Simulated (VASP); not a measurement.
## ZrSi2: energy above the fitted minimum against volume, fitted and tested on a withheld row

The database entry behind the starting cell differs from later determinations by our own check (a about 0.3 % long), so it need not match the best structure at ambient conditions.

System: ZrSi2, 2 Zr and 4 Si in the cell, space group Cmcm. From the study “ZrSi2: structure and properties in VASP”.

Method: Birch-Murnaghan fit, LDA; plane waves and PAW (VASP 6.6.1). Spin-orbit coupling is left out; it would split some degenerate bands. The k-sampling is coarse for a metal, so the Fermi level, pressures and the shape of the cell carry errors. No search among competing phases was made, and a listed structure need not be the one stable at ambient conditions. All values are for a static lattice at zero temperature.

The table, with one value held back:

```
volume (Å³/atom)  energy above the fitted minimum (eV/atom)
          15.078                                    0.02964
          15.399                                    0.01292
           15.72                                    0.00328
          16.041                                   -0.00001
          16.362                                    0.00252
          16.682                                    0.01022
          17.003                                          ?
```

**Question.** What energy above the fitted minimum should the row at volume = 17.003 Å³/atom hold? Fit a suitable law to the other rows.

**Law.** Energy against volume follows the Birch–Murnaghan form, which is a polynomial in the Eulerian strain: third order, a cubic in t = (V/16.041)^(−2/3) − 1. In symbols, E = c0 + c1 t + c2 t² + c3 t³, with energy above the fitted minimum in eV/atom.

**Fit.** Least squares on 6 rows gives c0 = 2.2567e-6, c1 = 0.0211902, c2 = 16.1923 and c3 = -0.0888822.

```
volume (Å³/atom)          t  computed       fit  computed − fit
          15.078   0.042138   0.02964  0.029639        0.000001
          15.399   0.027604   0.01292  0.012924       -0.000004
           15.72   0.013567   0.00328  0.003270        0.000010
          16.041          0  -0.00001  0.000002       -0.000012
          16.362  -0.013122   0.00252  0.002513        0.000007
          16.682  -0.025783   0.01022  0.010222       -0.000002
```

The slope vanishes at t = -6.54e-4, so the minimum lies at V = 16.041 × (1 + t)^(−3/2) = 16.06 Å³/atom. There B = V d²E/dV² = (4/9)(1 + t)² (d²E/dt²) / V = 143 GPa.

**Prediction.** At volume = 17.003 Å³/atom, t = -0.038084, so the law predicts 0.022685 eV/atom. The computed value is 0.02266 eV/atom, 0.000025 below the prediction. The row lies beyond the fitted rows, so this is an extrapolation. The miss is 3.4 times the rms residual of the fit, 0.000007.

Wall times in the study that this comes from, which may hold more runs than are used here (VASP, LDA, ZrSi2, 6 atoms, cutoff 400 eV), all on 4 MPI ranks of Intel Xeon Platinum 8259CL at 2.50GHz (Skylake/Cascade Lake), shared host:

| run | k-mesh | runs | wall time |
| --- | --- | --- | --- |
| cell relaxation | 6×6×6 | 2 | 24 s to 2.2 min each |
| SCF | 6×6×6 | 8 | 20 to 33 s each |
| SCF and bands | 6×6×6 | 1 | 94 s |
| SCF and DOS | 9×9×9 | 1 | 67 s |
| SCF and optical response | 9×9×9 | 1 | 1.9 min |

[Lines on the potential files, build, host, timing and source positions are cut from VASP's logs without a mark.]

[Logs are printed without paths, hosts, clocks, repeated set-up lines and the standing remarks that a program may print on its own settings, such as how far it seeks lower states.]

[Hosts, paths, dates, database ids (printed as entryN), source tags and the programs' standing remarks are cut or masked in the printed files.]

[A measured line is paired with the nearest computed mode of its activity, which favours agreement.]

[In band tables of VASP the shares of atoms and orbitals are scaled to a sum of 1 inside the atoms' spheres.]
